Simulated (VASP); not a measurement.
# SrC2 (P1) in VASP: notebook

The runs below take SrC2 through single point, with PBEsol.

All numbers are computed with VASP 6.6.1; they aren't measurements. Logs are shortened: lines on timing, memory, paths and dates and some standing lists are left out, and cuts for length are marked.

## 1. The cell of the first run

The typed cell holds 18 atoms: a = 7.381 Å, b = 7.381 Å, c = 7.971 Å, α = 104.39°, β = 104.39°, γ = 114.63°.

## 2. Single point, PBEsol (dynamics (nvt nose hoover) at 800 K, volume x 1.02, from the last frame before)

INCAR reads:

```
PREC = Accurate ; ENCUT = 520
EDIFF = 1E-6 ; ISMEAR = -1
SIGMA = 0.0689 ; LREAL = Auto
LASPH = True ; NELM = 100
ALGO = Normal ; ISIF = 2
LWAVE = False ; LCHARG = False
GGA = PS ; NBANDS = 69
```

KPOINTS reads:

```
Automatic mesh
0
Gamma
  2 2 2
  0.5 0.5 0.5
```

POSCAR reads:

```
SrC2
1.0
   -2.0707739070     -6.2123217209      3.4054046264
   -2.0707739070      6.2123217209      3.4054046264
   -4.1415478139      0.0000000000     -6.8108092529
Sr C
6 12
Direct
    0.8369768715      0.1683756325      0.4958936513
    0.4946539321      0.5027663581      0.4986988395
    0.6679957241      0.3233773839      0.0031436160
   -0.0141714805     -0.0158816302     -0.0056154857
    0.1687277759      0.8430479718      0.4988224873
    0.3449026686      0.6742407312      0.0043451002
    0.0640497535      0.4276407105      0.3661423905
    0.6874867067      0.7195613495      0.2850486466
    0.8485314859      0.5176485902      0.7791466116
    0.1651362060      0.1428384232      0.7427380564
    0.3814673930      0.0307051341      0.3094632594
    0.5758061744      0.9072597102      0.8324686853
    0.1512097913      0.4924504893      0.2505466875
    0.8394662961      0.8133821673      0.2244449591
    0.9390850153      0.5943960091      0.6687317477
    0.2693595523      0.2792281655      0.6733028311
    0.4514420187      0.1253294812      0.1996581145
    0.6336314053      0.9792764147      0.7026794577
```

Potentials or basis: VASP PAW PBE potentials, release 64 (Sr_sv, C).

Started as:

```sh
> cat potpaw_PBE.64/Sr_sv/POTCAR potpaw_PBE.64/C/POTCAR > POTCAR
> mpirun -np 1 vasp_std > vasp.out
```

OUTCAR:

```text
PREC = Accurate
   ENCUT = 520
   EDIFF = 1E-6
   ISMEAR = -1
   LREAL = Auto
   LASPH = True
   NELM = 100
   ISIF = 2
   GGA = PS

 ion  position               nearest neighbor table
   1  0.837  0.168  0.496-   7 2.59  18 2.75  15 2.78  16 2.80  10 2.82   8 2.88  11 2.91   9 2.93
                            14 2.96  17 3.05   6 4.08   5 4.08   2 4.20   6 4.21   3 4.39   2 4.43
   2  0.495  0.503  0.499-  16 2.73  13 2.76   7 2.85   8 2.85  15 2.92   9 2.93  17 3.02  18 3.06
                            11 3.07  12 3.18   4 4.07   5 4.14   1 4.20   4 4.22   1 4.43   5 4.44
   3  0.668  0.323  0.003-  12 2.73  17 2.75   9 2.81  18 2.90  14 3.11  13 3.12   8 3.14   7 3.21
                            10 3.25  16 3.26   4 4.08   5 4.12   5 4.17   6 4.19   6 4.38   1 4.39
   4  0.986  0.984  0.994-  14 2.67  12 2.72  10 2.89  17 2.99  18 3.01   9 3.02  11 3.17  15 3.19
                            13 3.30   7 3.55   2 4.07   3 4.08   6 4.16   2 4.22   6 4.34   5 4.43
   5  0.169  0.843  0.499-  10 2.57  11 2.66   7 2.67  14 2.72  13 2.77  15 2.80  16 2.85  18 2.99
                             8 3.14  12 3.25   1 4.08   3 4.12   2 4.14   3 4.17   4 4.43   2 4.44
   6  0.345  0.674  0.004-   8 2.76  12 2.76  17 2.96  13 2.97  11 2.97  16 3.14   9 3.19  15 3.20
                            14 3.20  10 3.42   1 4.08   4 4.16   3 4.19   1 4.21   4 4.34   3 4.38
   7  0.064  0.428  0.366-  13 1.32   1 2.59   5 2.67   2 2.85   3 3.21   4 3.55
   8  0.687  0.720  0.285-  14 1.33   6 2.76   2 2.85   1 2.88   3 3.14   5 3.14
   9  0.849  0.518  0.779-  15 1.33   3 2.81   2 2.93   1 2.93   4 3.02   6 3.19
  10  0.165  0.143  0.743-  16 1.32   5 2.57   1 2.82   4 2.89   3 3.25   6 3.42
  11  0.381  0.031  0.309-  17 1.32   5 2.66   1 2.91   6 2.97   2 3.07   4 3.17
  12  0.576  0.907  0.832-  18 1.36   4 2.72   3 2.73   6 2.76   2 3.18   5 3.25
  13  0.151  0.492  0.251-   7 1.32   2 2.76   5 2.77   6 2.97   3 3.12   4 3.30
  14  0.839  0.813  0.224-   8 1.33   4 2.67   5 2.72   1 2.96   3 3.11   6 3.20
  15  0.939  0.594  0.669-   9 1.33   1 2.78   5 2.80   2 2.92   4 3.19   6 3.20
  16  0.269  0.279  0.673-  10 1.32   2 2.73   1 2.80   5 2.85   6 3.14   3 3.26
  17  0.451  0.125  0.200-  11 1.32   3 2.75   6 2.96   4 2.99   2 3.02   1 3.05
  18  0.634  0.979  0.703-  12 1.36   1 2.75   3 2.90   5 2.99   4 3.01   2 3.06

  LATTYP: Found a base centered monoclinic cell.
 ALAT       =     7.9711693605
 B/A-ratio  =     1.5586977117
 C/A-ratio  =     1.0000000000
 COS(beta)  =    -0.4601025430

  Lattice vectors:

 A1 = (  -2.0707739070,  -6.2123217209,   3.4054046264)
 A2 = (  -2.0707739070,   6.2123217209,   3.4054046264)
 A3 = (  -4.1415478139,   0.0000000000,  -6.8108092529)

Analysis of symmetry for initial positions (statically):
=====================================================================
 Subroutine PRICEL returns:
 Original cell was already a primitive cell.

 Routine SETGRP: Setting up the symmetry group for a
 base centered monoclinic supercell.

 Subroutine GETGRP returns: Found  1 space group operations
 (whereof  1 operations were pure point group operations)
 out of a pool of  4 trial point group operations.

The static configuration has the point symmetry C_1 .

Analysis of symmetry for dynamics (positions and initial velocities):
=====================================================================
 Subroutine PRICEL returns:
 Original cell was already a primitive cell.

 Routine SETGRP: Setting up the symmetry group for a
 base centered monoclinic supercell.

 Subroutine GETGRP returns: Found  1 space group operations
 (whereof  1 operations were pure point group operations)
 out of a pool of  4 trial point group operations.

The dynamic configuration has the point symmetry C_1 .

 Subroutine INISYM returns: Found  1 space group operations
 (whereof  1 operations are pure point group operations),
 and found     1 'primitive' translations

----------------------------------------------------------------------------------------

                                     Primitive cell

  volume of cell :     350.4655

  direct lattice vectors                    reciprocal lattice vectors
    -2.070773907 -6.212321721  3.405404626    -0.120727811 -0.080485207  0.073412715
    -2.070773907  6.212321721  3.405404626    -0.120727811  0.080485207  0.073412715
    -4.141547814  0.000000000 -6.810809253    -0.120727811  0.000000000 -0.073412715

  length of vectors
     7.380909592  7.380909592  7.971169361     0.162611499  0.162611499  0.141296253

  position of ions in fractional coordinates (direct lattice)
     0.836976871  0.168375633  0.495893651
     0.494653932  0.502766358  0.498698840
     0.667995724  0.323377384  0.003143616
     0.985828519  0.984118370  0.994384514
     0.168727776  0.843047972  0.498822487
     0.344902669  0.674240731  0.004345100
[... 10 lines left out ...]
     0.451442019  0.125329481  0.199658114
     0.633631405  0.979276415  0.702679458

  ion indices of the primitive-cell ions
   primitive index   ion index
                 1           1
                 2           2
                 3           3
                 4           4
                 5           5
                 6           6
[... 10 lines left out ...]
                17          17
                18          18

----------------------------------------------------------------------------------------

 KPOINTS: Automatic mesh

Automatic generation of k-mesh.
 Grid dimensions read from file:
 generate k-points for:    2    2    2

 Generating k-lattice:

  Cartesian coordinates                     Fractional coordinates (reciprocal lattice)
    -0.060363905 -0.040242604  0.036706358     0.500000000 -0.000000000  0.000000000
    -0.060363905  0.040242604  0.036706358    -0.000000000  0.500000000  0.000000000
    -0.060363905  0.000000000 -0.036706358    -0.000000000 -0.000000000  0.500000000

  Length of vectors
     0.081305749  0.081305749  0.070648126

  Shift w.r.t. Gamma in fractional coordinates (k-lattice)
     0.500000000  0.500000000  0.500000000

 Subroutine IBZKPT returns following result:
 ===========================================

 Found      4 irreducible k-points:

 Following reciprocal coordinates:
            Coordinates               Weight
  0.250000  0.250000  0.250000      2.000000
 -0.250000  0.250000  0.250000      2.000000
 -0.250000  0.250000 -0.250000      2.000000
 -0.250000 -0.250000  0.250000      2.000000
   k-points           NKPTS =      4   k-points in BZ     NKDIM =      4   number of bands    NBANDS=     69
   number of dos      NEDOS =    301   number of ions     NIONS =     18
   total plane-waves  NPLWV = 188160
   dimension x,y,z NGX =    56 NGY =   56 NGZ =   60
   dimension x,y,z NGXF=   112 NGYF=  112 NGZF=  120
   ions per type =               6  12
   NGX,Y,Z   is equivalent  to a cutoff of  12.61, 12.61, 12.51 a.u.
   NGXF,Y,Z  is equivalent  to a cutoff of  25.23, 25.23, 25.03 a.u.
 SYSTEM =  unknown system
   PREC   = accura    normal or accurate (medium, high low for compatibility)
   ISTART =      0    job   : 0-new  1-cont  2-samecut
   ICHARG =      2    charge: 1-file 2-atom 10-const
   ISPIN  =      1    spin polarized calculation?
   LNONCOLLINEAR =      F non collinear calculations
   LSORBIT =      F    spin-orbit coupling
   LASPH  =      T    aspherical Exc in radial PAW
   ENCUT  =  520.0 eV  38.22 Ry    6.18 a.u.  13.72 13.72 14.82*2*pi/ulx,y,z
   NELM   =    100;   NELMIN=  2; NELMDL= -5     # of ELM steps
   EDIFF  = 0.1E-05   stopping-criterion for ELM
   LREAL  =      T    real-space projection
   EDIFFG = 0.1E-04   stopping-criterion for IOM
   NSW    =      0    number of steps for IOM
   IBRION =     -1    ionic relax: 0-MD 1-quasi-New 2-CG
   NFREE  =      0    steps in history (QN), initial steepest desc. (CG)
   ISIF   =      2    stress and relaxation
   ISYM   =      2    0-nonsym 1-usesym 2-fastsym
   POTIM  = 0.5000    time-step for ionic-motion
   TEBEG  =    0.0;   TEEND  =   0.0 temperature during run
   PSTRESS=    0.0 pullay stress
   NELECT =     108.0000    total number of electrons
   NUPDOWN=      -1.0000    fix difference up-down
   EMIN   =  10.00;   EMAX   =-10.00  energy-range for DOS
   EFERMI =   0.00;   METHOD = LEGACY
   ISMEAR =    -1;   SIGMA  =   0.07  broadening in eV -4-tet -1-fermi 0-gaus
   EFERMI_NEDOS =   21; number of points for ismear=-14 and -15
   IALGO  =     38    algorithm
   IMIX   =      4    mixing-type and parameters
     AMIX     =   0.40;   BMIX     =  1.00
     AMIX_MAG =   1.60;   BMIX_MAG =  1.00
  volume/ion in A,a.u.               =      19.47       131.39
  Fermi-wavevector in a.u.,A,eV,Ry     =   1.105777  2.089616 16.636432  1.222743
  Thomas-Fermi vector in A             =   2.242269
   LORBIT       =      0    0 simple, 1 ext, 2 COOP (PROOUT), +10 PAW based schemes
   GGA     = PS    functional components
   LHFCALC =     F    Hartree Fock is set to
   AEXX    =    0.0000 exact exchange contribution
   IVDW    =     0    specifies the selected vdW correction
   LEPSILON=     F    determine dielectric tensor
   LRPA    =     F    only Hartree local field effects (RPA)
 non-spin polarized calculation
  energy-cutoff  :      520.00
  volume of cell :      350.47
 maximum number of plane-waves:      9435
 NGX is ok and might be reduce to    54
   NGX = 27   NGY = 27   NGZ = 29

 number of electron     107.9999999 magnetization

 Free energy of the ion-electron system (eV)
  ---------------------------------------------------
  ext. energy  EPLUGINS =         0.00000000
  ---------------------------------------------------
  free energy    TOTEN  =      -122.78638473 eV

  energy without entropy =     -122.78637745  energy(sigma->0) =     -122.78638109

 E-fermi :   1.6117     XC(G=0):  -9.0730

 val. band max:        0.7164207213   @ k =  -0.2500   0.2500   0.2500
 cond. band min:       2.4396967305   @ k =  -0.2500  -0.2500   0.2500
 fundamental gap:      1.7232760092
 Fermi energy:         1.6116858513

 k-point     1 :       0.2500    0.2500    0.2500
  band No.  band energies     occupation
      1     -33.1126      2.00000
      2     -32.9741      2.00000
      3     -32.9309      2.00000
      4     -32.5758      2.00000
      5     -32.0814      2.00000
      6     -31.9638      2.00000
[... 265 lines left out ...]
     65       5.6844      0.00000
     66       5.8145      0.00000
 [bands above 66 left out]

------------------------ aborting loop because EDIFF is reached ----------------------------------------

  FORCE on cell =-STRESS in cart. coord.  units (eV):
  Direction    XX          YY          ZZ          XY          YZ          ZX
  --------------------------------------------------------------------------------------
  -------------------------------------------------------------------------------------
  Total       -2.6933585     -0.3441258    -33.0032894     -1.3713741      0.1481528     -1.1538135
  in kB      -12.3128732     -1.5731947   -150.8768051     -6.2693309      0.6772906     -5.2747379
  external PRESSURE =     -54.9209577 kB  Pullay stress =       0.0000000 kB

 VOLUME and BASIS-vectors are now :
 -----------------------------------------------------------------------------
  energy-cutoff  :      520.00
  volume of cell :      350.47
      direct lattice vectors                 reciprocal lattice vectors
    -2.070773907 -6.212321721  3.405404626    -0.120727811 -0.080485207  0.073412715
    -2.070773907  6.212321721  3.405404626    -0.120727811  0.080485207  0.073412715
    -4.141547814  0.000000000 -6.810809253    -0.120727811  0.000000000 -0.073412715

 POSITION                                       TOTAL-FORCE (eV/Angst)
 -----------------------------------------------------------------------------------
     -4.13563     -4.15357      0.04619         0.231410      0.196635     -0.464498
     -4.13082      0.05040      0.00008        -0.083541     -0.195539      0.228346
     -2.06593     -2.14088      3.35462        -0.308221      0.379139      0.191531
     -8.19761     -0.01062     -0.06410        -0.231619     -0.459322      0.479344
     -4.16106      4.18909      0.04812         0.004244     -0.321157     -0.212463
     -2.12841      2.04595      3.44100         0.203455      0.177304     -0.362095
[... 10 lines left out ...]
     -2.02126     -2.02592      0.60431        -0.224407     -0.298696     -3.448551
     -6.25015      2.14726      0.70679        -1.080417     -0.491910     -5.320401
 -----------------------------------------------------------------------------------
    total drift:                               -0.006846      0.004270     -0.003162

  FREE ENERGIE OF THE ION-ELECTRON SYSTEM (eV)
  ---------------------------------------------------
  free  energy   TOTEN  =      -122.7863847257 eV

  energy  without entropy=     -122.7863774539  energy(sigma->0) =     -122.78638109
```

Wall time 2.5 min (1 thread of Intel Xeon 6975P-C (Granite Rapids), shared host); peak memory 0.44 GiB.

Results:

```
Free energy            : -122.7864 eV
Pressure               : -5.5 GPa
Largest force          : 5.451 eV/Å
Band gap on the k mesh : 1.72 eV, indirect (least direct gap 1.77 eV)
```

Forces in eV/Å, atoms in the order of the input:
```
Sr   0.231  0.197 -0.464
Sr  -0.084 -0.196  0.228
Sr  -0.308  0.379  0.192
Sr  -0.232 -0.459  0.479
Sr   0.004 -0.321 -0.212
Sr   0.203  0.177 -0.362
C    1.413 -0.935  4.078
C   -0.576 -1.373  3.627
C   -0.070 -0.237  3.622
C   -1.641  1.049  3.354
C    0.476  0.556  4.008
C    1.356  0.210  4.935
C    0.423  0.299 -3.147
C    1.234  1.297 -3.783
C   -0.986  0.722 -3.963
C   -0.138 -0.576 -3.823
C   -0.224 -0.299 -3.449
C   -1.080 -0.492 -5.320
```

Levels at points of the mesh, in eV from the valence-band top:
```csv
k point,band 50,band 51,band 52,band 53,band 54,band 55,band 56,band 57,band 58,band 59
"(0.25, 0.25, 0.25)",-0.84,-0.66,-0.59,-0.41,-0.01,2.23,2.31,3.20,3.35,3.37
```

Caveat: the PAW data sets were made with another functional, which shifts forces and pressure a little.

(Continued in part 2 of 2.)
